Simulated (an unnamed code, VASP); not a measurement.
**Cross-check of ZnGa2O4 between VASP and the unnamed code**

Wanted: the spread between two codes on one cell, functional and k mesh. The cell is taken from a series of runs on this material, whose earlier steps may have relaxed or scaled it; both programs get it as it stands.

Calculated with the unnamed code; plane waves, with VASP 6.6.1 beside it; relaxation of cell and atoms at BLYP.

### 1. Set-up

It takes space group Fd-3m (No. 227, cubic). The conventional cell has a = 8.342 Å, b = 8.342 Å, c = 8.342 Å, α = 90.00°, β = 90.00°, γ = 90.00°. Nearest to Zn lie 4 O at 1.97 Å. Nearest to Ga lie 6 O at 1.99 Å. O has 1 Zn at 1.97 Å and 3 Ga at 1.99 Å nearest. Farther neighbours and most contacts between anions are not listed.

As a file:

```cif
data_structure
_symmetry_space_group_name_H-M 'P 1'
_symmetry_Int_Tables_number 1
_cell_length_a 5.8990
_cell_length_b 5.8990
_cell_length_c 5.8990
_cell_angle_alpha 60.000
_cell_angle_beta 60.000
_cell_angle_gamma 60.000
_cell_volume 145.15
loop_
_atom_site_label
_atom_site_type_symbol
_atom_site_fract_x
_atom_site_fract_y
_atom_site_fract_z
_atom_site_occupancy
Zn1 Zn 0.50000 0.50000 0.50000 1
Zn2 Zn 0.75000 0.75000 0.75000 1
Ga3 Ga 0.12500 0.12500 0.62500 1
Ga4 Ga 0.12500 0.62500 0.12500 1
Ga5 Ga 0.62500 0.12500 0.12500 1
Ga6 Ga 0.12500 0.12500 0.12500 1
O7 O 0.88651 0.34048 0.88651 1
O8 O 0.36349 0.36349 0.90952 1
O9 O 0.36349 0.36349 0.36349 1
O10 O 0.90952 0.36349 0.36349 1
O11 O 0.88651 0.88651 0.88651 1
O12 O 0.34048 0.88651 0.88651 1
O13 O 0.36349 0.90952 0.36349 1
O14 O 0.88651 0.88651 0.34048 1
```

### 2. The unnamed code: relaxation of cell and atoms, BLYP

The unnamed code runs on its default PAW (the set named soft_2) files.

The relaxed volume is the usual yardstick between codes: its relative difference is about their pressure difference at one cell divided by the bulk modulus.

Contents of input.yaml:

```yaml
crystal:
  lattice:
    - [0.0, 4.1711888808, 4.1711888808]
    - [4.1711888808, 0.0, 4.1711888808]
    - [4.1711888808, 4.1711888808, 0.0]
  atoms:
    - { symbol: Zn, position: [0.5, 0.5, 0.5] }
    - { symbol: Zn, position: [0.75, 0.75, 0.75] }
    - { symbol: Ga, position: [0.125, 0.125, 0.625] }
    - { symbol: Ga, position: [0.125, 0.625, 0.125] }
    - { symbol: Ga, position: [0.625, 0.125, 0.125] }
    - { symbol: Ga, position: [0.125, 0.125, 0.125] }
    - { symbol: O, position: [0.88650551, 0.34048347, 0.88650551] }
    - { symbol: O, position: [0.36349449, 0.36349449, 0.90951653] }
    - { symbol: O, position: [0.36349449, 0.36349449, 0.36349449] }
    - { symbol: O, position: [0.90951653, 0.36349449, 0.36349449] }
    - { symbol: O, position: [0.88650551, 0.88650551, 0.88650551] }
    - { symbol: O, position: [0.34048347, 0.88650551, 0.88650551] }
    - { symbol: O, position: [0.36349449, 0.90951653, 0.36349449] }
    - { symbol: O, position: [0.88650551, 0.88650551, 0.34048347] }
kpoints:
  mp_grid: { grid: [4, 4, 4] }
hamiltonian:
  xc: blyp
scf:
  occupations: { method: gaussian, width: 0.02 }
output:
  forces: true
  stress: true
  eigenvalues: true
relax:
  adjacent_minimum: "off"
  f_tol: 0.005
  max_steps: 60
  cell: { stress_tol: 0.03 }
```

Command:

```bash
dft run input.yaml --threads 4 --pin off --max-ram 16384MiB --backend cpu --events-out ev --progress --plain --runs-dir out
```

Numbers of over 12 decimals in the logs are rounded to 6 here.

The log of the run:

```text
Engine: dft, aarch64-unknown-linux-gnu
Pseudopotentials: kind: paw
Pseudopotential: Zn, paw, valence charge 12, recommended cutoff 420 eV (normal), Zn.paw
Pseudopotential: Ga, paw, valence charge 13, recommended cutoff 420 eV (normal), Ga.paw
Pseudopotential: O, paw, valence charge 6, recommended cutoff 420 eV (normal), O.paw
Functional definition: BLYP
  parameter beta = 0.0042
  parameter a = 0.04918
  parameter b = 0.132
  parameter c = 0.2533
  parameter d = 0.349
  exchange = b88_x(beta = beta)
  correlation = lyp_c(a = a, b = b, c = c, d = d)
Crystal: 14 atoms, lattice volume = 145.148 Å³
Basis set: ecut = 420 eV, 2741 PW (Γ), exchange–correlation on 80×80×80 points (8 copies of the dense FFT grid, shifted against one another)
Bands: 76, of which v1, the nominal top of the filled ones, is band 62 counted from 1 (61 counted from 0)
Symmetry: 48 space group operations
Space group: Fd-3m (ITA 227), of the structure as read, at distance tolerance 5.3e-5 Å
k-points: 8 of 64
Non-local potential: Zn, projectors of the file, l = 0: 2, l = 1: 2, l = 2: 3, l = 3: 1
Non-local potential: Ga, projectors of the file, l = 0: 2, l = 1: 2, l = 2: 3, l = 3: 1
Non-local potential: O, projectors of the file, l = 0: 2, l = 1: 2, l = 2: 1
PAW form: soft (Blöchl's): semilocal exchange-correlation on the pseudo side does not see the compensation charge
PAW frozen core: Zn, regenerated for the run's functional, and the local potential with it (the file was generated under x = pbe(κ = 0.804, μ = 0.219515), c = pbe(β = 0.066725))
PAW frozen core: Ga, regenerated for the run's functional, and the local potential with it (the file was generated under x = pbe(κ = 0.804, μ = 0.219515), c = pbe(β = 0.066725))
PAW frozen core: O, regenerated for the run's functional, and the local potential with it (the file was generated under x = pbe(κ = 0.804, μ = 0.219515), c = pbe(β = 0.066725))
PAW one-centre angular grid: Zn, 590 points (default); XC on 64 Gauss nodes
PAW one-centre angular grid: Ga, 590 points (default); XC on 64 Gauss nodes
PAW one-centre angular grid: O, 110 points (default); XC on 64 Gauss nodes
Initial density: superposition of atomic densities (neutral atoms: chi_scale 0, normalization atom), corrected by the library's trained network
Initial wavefunctions: pseudopotential atomic-orbital guess
Functional: x = b88, c = lyp
SCF iter   1: F=—  HF=-26387.827973 eV  |F-HF|=—  |Δ(HF+E_count)|=         —  Δρ=1.85e-2  dr2=3.31e-1  ethr=1.77e-3  ⟨swp⟩=6.2  Hψ=2200  notcnv=0  defer=10
preconditioner: auto → Resta (q_TF=auto, 2.658 Å⁻¹)  ε∞=5.2  [insulator: Δε(μ)=2.820 eV  Ē_g=16.753 eV  σ=0.020 eV  W_gap=1.00  n_scr=58 (ndim 8)  ℏωp=34.3 eV  f_vac=0.026  D(μ)=0.00/eV (n_scr^D=0)  ε∞_Penn≈5.2]
SCF iter   2: F=—  HF=-26387.732115 eV  |F-HF|=—  |Δ(HF+E_count)|=   9.59e-2  Δρ=2.18e-3  dr2=6.54e-3  ethr=2.67e-4  ⟨swp⟩=2.0  Hψ=1205  notcnv=0  defer=52
SCF iter   3: F=—  HF=-26387.731676 eV  |F-HF|=—  |Δ(HF+E_count)|=   4.39e-4  Δρ=1.30e-3  dr2=2.06e-3  ethr=5.28e-6  ⟨swp⟩=2.0  Hψ=1046  notcnv=0  defer=52
SCF iter   4: F=—  HF=-26387.732002 eV  |F-HF|=—  |Δ(HF+E_count)|=   3.26e-4  Δρ=7.07e-4  dr2=7.25e-4  ethr=1.66e-6  ⟨swp⟩=2.5  Hψ=1019  notcnv=0  defer=52
SCF iter   5: F=—  HF=-26387.731811 eV  |F-HF|=—  |Δ(HF+E_count)|=   1.91e-4  Δρ=1.46e-4  dr2=1.89e-5  ethr=5.84e-7  ⟨swp⟩=2.0  Hψ=981  notcnv=0  defer=52
SCF iter   6: F=—  HF=-26387.731953 eV  |F-HF|=—  |Δ(HF+E_count)|=   1.42e-4  Δρ=6.90e-5  dr2=3.25e-6  ethr=1.53e-8  ⟨swp⟩=2.1  Hψ=1007  notcnv=0  defer=52
SCF iter   7: F=—  HF=-26387.731959 eV  |F-HF|=—  |Δ(HF+E_count)|=   5.99e-6  Δρ=1.91e-5  dr2=2.79e-7  ethr=2.62e-9  ⟨swp⟩=2.0  Hψ=1045  notcnv=0  defer=52
SCF iter   8: F=-26387.731960 eV  HF=-26387.731960 eV  |F-HF|=8.30e-9  |Δ(HF+E_count)|=   9.88e-8  Δρ=2.58e-6  dr2=6.87e-9  ethr=8.06e-11  ⟨swp⟩=10.5  Hψ=2432  notcnv=0
SCF 1 converged in 8 iterations: F = -26387.731960 eV  dr2 = 6.87e-9
  greatest PAW one-centre occupation: 0.998 electrons in one spin orbital (limit 2), on the Ga atom at site 3 (counted from 0), in its partial waves of l = 2
relax step   1: F+E_penalty+E_count = -26387.73195951 eV  Δ(F+E_penalty+E_count) = +0.000e0 eV  max|allowed force component| = 1.116e-1 eV/Å  Δτ_max = 0.0000 Å  P = +12.545 GPa  Ω = 145.148 Å³  (8 SCF iters, dr2 threshold 1.00e-7 eV, accepted)
[...]
relax step   8: F+E_penalty+E_count = -26388.09605425 eV  Δ(F+E_penalty+E_count) = +1.644e-3 eV  max|allowed force component| = 1.420e-5 eV/Å  Δτ_max = 0.0004 Å  P = +0.003 GPa  Ω = 155.262 Å³  energy of the carried Pulay correction = -4.145e-3 eV  (5 SCF iters, dr2 threshold 3.04e-7 eV, accepted)
[...]
relax step   9: F+E_penalty+E_count = -26388.10237415 eV  Δ(F+E_penalty+E_count) = -6.320e-3 eV  max|allowed force component| = 1.810e-4 eV/Å  Δτ_max = 0.0000 Å  P = +0.019 GPa  Ω = 155.262 Å³  stress off target by 1.86e-2 GPa  SCF on the basis re-selected at this cell (its energy is not comparable with the rows above)  (8 SCF iters)
basis re-selected at this cell: Δ(F+E_penalty+E_count) = -6.320e-3 eV, ΔP = +0.016 GPa vs the last step (what re-selecting the basis moved, of the pressure what is left beyond the Pulay correction that the steps carried, after the strain that the cell walked since its last selection, with what the two solves' SCF thresholds leave and, on support functions, any second-order correction that the steps lacked; it is no m [...]
SCF converged after 8 iterations
Free energy (F): -26388.102374 eV
Harris-Foulkes:  -26388.102374 eV  (|F-HF|=6.91e-11)
Internal energy: -26388.102374 eV  (E = F + TS)
E sigma→0 (E₀):  -26388.102374 eV
Fermi energy:    8.643729 eV
--- Per-component energies (eV) ---
  E_band       = -23.959592
  E_kinetic    = 2126.693984
  E_local      = -13285.029428  (includes V_loc(G=0)·N_el)
  E_nonlocal   = 3342.182354
  E_hartree    = 5832.738706
  E_xc         = -1117.162751
  E_vxc        = -1058.291139  (∫ρ·V_xc dr)
  E_paw        = -13017.774447  (= ΣΔE_a)
  E_vpaw       = -2815.011155  (= ΣTr[D̂ρ^β])
  E_aug_tail   = 0.018221  (compensation charges beyond the density's cutoff)
  E_ewald      = -10269.724349
  E_core_change = -0.044663  (= ΣΔE_core)
  E_smearing   = -0.000000  (= −TS)
  E_closure    = -0.000000  (closes the sum)
  Σ components = -26388.102374   (vs F -26388.102374, Δ=0.00e0)
--- Forces (eV/Å), atoms counted from 1 ---
  atom   1  Zn     0.00000000     0.00000000     0.00000000
  atom   2  Zn    -0.00000000    -0.00000000    -0.00000000
  atom   3  Ga     0.00000000     0.00000000    -0.00000000
  atom   4  Ga    -0.00000000     0.00000000    -0.00000000
  atom   5  Ga    -0.00000000     0.00000000     0.00000000
  atom   6  Ga     0.00000000    -0.00000000     0.00000000
  atom   7  O     -0.00018103     0.00018103    -0.00018103
  atom   8  O      0.00018103     0.00018103    -0.00018103
  atom   9  O     -0.00018103    -0.00018103    -0.00018103
  atom  10  O     -0.00018103     0.00018103     0.00018103
  atom  11  O      0.00018103     0.00018103     0.00018103
  atom  12  O      0.00018103    -0.00018103    -0.00018103
  atom  13  O      0.00018103    -0.00018103     0.00018103
  atom  14  O     -0.00018103    -0.00018103     0.00018103
  max |Σ_I F_I| component: 4.80e-17 eV/Å
--- Stress (GPa, compression-positive) ---
        0.018573      -0.000000      -0.000000
       -0.000000       0.018573      -0.000000
       -0.000000      -0.000000       0.018573
  P = ⅓ Tr σ = 0.0186 GPa (0.186 kbar)
--- Band table (eV; the first three rows and the last of 8) ---
  k-point 0: bands = [... 58 lower, 7.3125, 7.3583, 7.3583, 7.3583, 9.7521, 13.2848, 13.2848, 13.2848, ... 10 higher]
  k-point 1: bands = [... 58 lower, 7.2847, 7.2847, 7.4490, 7.4490, 10.9125, 13.6710, 13.7929, 13.7929, ... 10 higher]
  k-point 2: bands = [... 58 lower, 7.2831, 7.2831, 7.4764, 7.4764, 12.4623, 12.7615, 14.3067, 14.4662, ... 10 higher]
  k-point 7: bands = [... 58 lower, 6.9579, 6.9579, 7.3291, 7.3291, 13.6827, 13.6827, 13.7796, 13.7796, ... 10 higher]
--- Relaxed structure (7 steps of the walk, 6 accepted, 2 SCFs on fresh bases) ---
  F+E_penalty+E_count = -26388.10237415 eV   max|allowed force component| = 1.810e-4 eV/Å   (the final SCF, on the basis selected at the relaxed cell)
  cell:  # Å, volume = 155.2616 Å³
    - [0, 4.265907, 4.265907]
    - [4.265907, 0, 4.265907]
    - [4.265907, 4.265907, 0]
  atoms:
    - { symbol: Zn, position: [0.5, 0.5, 0.5] }
    - { symbol: Zn, position: [0.750000, 0.750000, 0.750000] }
    - { symbol: Ga, position: [0.125, 0.125, 0.625] }
    - { symbol: Ga, position: [0.125, 0.625, 0.125] }
    - { symbol: Ga, position: [0.625, 0.125, 0.125] }
    - { symbol: Ga, position: [0.125, 0.125, 0.125] }
    - { symbol: O, position: [0.886819, 0.339543, 0.886819] }
    - { symbol: O, position: [0.363181, 0.363181, 0.910457] }
    - { symbol: O, position: [0.363181, 0.363181, 0.363181] }
    - { symbol: O, position: [0.910457, 0.363181, 0.363181] }
    - { symbol: O, position: [0.886819, 0.886819, 0.886819] }
    - { symbol: O, position: [0.339543, 0.886819, 0.886819] }
    - { symbol: O, position: [0.363181, 0.910457, 0.363181] }
    - { symbol: O, position: [0.886819, 0.886819, 0.339543] }
```

The job ended after 21 s (4 threads of Arm Neoverse V1, shared host; peak memory 0.67 GiB).

Reading the cycles: dr2 is the Hartree energy of the density residual (eV), the measure of convergence; HF is the Harris–Foulkes estimate of the energy, which meets the free energy F at convergence.

[end of part 1 of 2]

[Lines on the potential files, build, host, timing and source positions are cut from VASP's logs without a mark.]

[Logs are printed without paths, hosts, clocks, repeated set-up lines and the standing remarks that a program may print on its own settings, such as how far it seeks lower states.]

[Hosts, paths, dates, database ids (printed as entryN), source tags and the programs' standing remarks are cut or masked in the printed files.]
